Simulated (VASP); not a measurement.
A run of VASP 6.6.1 is set up as follows.

The input INCAR:

```
SYSTEM = GePd
  PREC = Accurate
  ENCUT = 520
  EDIFF = 1E-5
  ISMEAR = 0
  SIGMA = 0.05
  LREAL = .FALSE.
  LASPH = .TRUE.
  NELM = 60
  ALGO = Fast
  ISIF = 2
  LWAVE = .FALSE.
  LCHARG = .FALSE.
  GGA = PE
  KPAR = 2
```

KPOINTS

```
Automatic mesh
0
G
  4 6 4
  0 0 0
```

The input POSCAR:

```
GePd
1.0
    5.7820000600      0.0000000000      0.0000000000
    0.0000000000      3.4809999500      0.0000000000
    0.0000000000      0.0000000000      6.2589998200
Ge Pd
4 4
Direct
    0.8100000000      0.7500000000      0.5749999900
    0.1900000000      0.2500000000      0.4250000100
    0.6900000000      0.2500000000      0.0749999900
    0.3100000000      0.7500000000      0.9250000100
    0.9950000000      0.7500000000      0.1659999900
    0.0050000000      0.2500000000      0.8340000100
    0.5050000000      0.2500000000      0.6659999900
    0.4950000000      0.7500000000      0.3340000100
```

Potentials or basis: VASP PAW PBE potentials, release 64 (Ge_d, Pd).

Command:

```bash
$ cat potpaw_PBE.64/Ge_d/POTCAR potpaw_PBE.64/Pd/POTCAR > POTCAR
$ mpirun -np 2 vasp_std > vasp.out
```

Question: Estimate the pressure.

Answer: 10.5 GPa.

Question: Predict the band gap on the k mesh.

Answer: None (metal or under the smearing width).

Question: Estimate the largest force.

Answer: 2.446 eV/Å.

Forces on the atoms (eV/Å):
```
Ge   1.307  0.000  0.495
Ge  -1.307  0.000 -0.495
Ge  -1.307  0.000  0.495
Ge   1.307  0.000 -0.495
Pd  -0.236  0.000  2.434
Pd   0.236  0.000 -2.434
Pd   0.236  0.000  2.434
Pd  -0.236  0.000 -2.434
```

Caveat: forces of over 1 eV/Å show positions far from the minimum, so gaps and moduli don't describe the material at rest.

Time and hardware: the PBE single point behind this (8 atoms in its input) took 2.8 min of wall time on 2 MPI ranks of Intel Xeon Platinum 8488C (Sapphire Rapids). The host was shared with other jobs, which can slow a run.
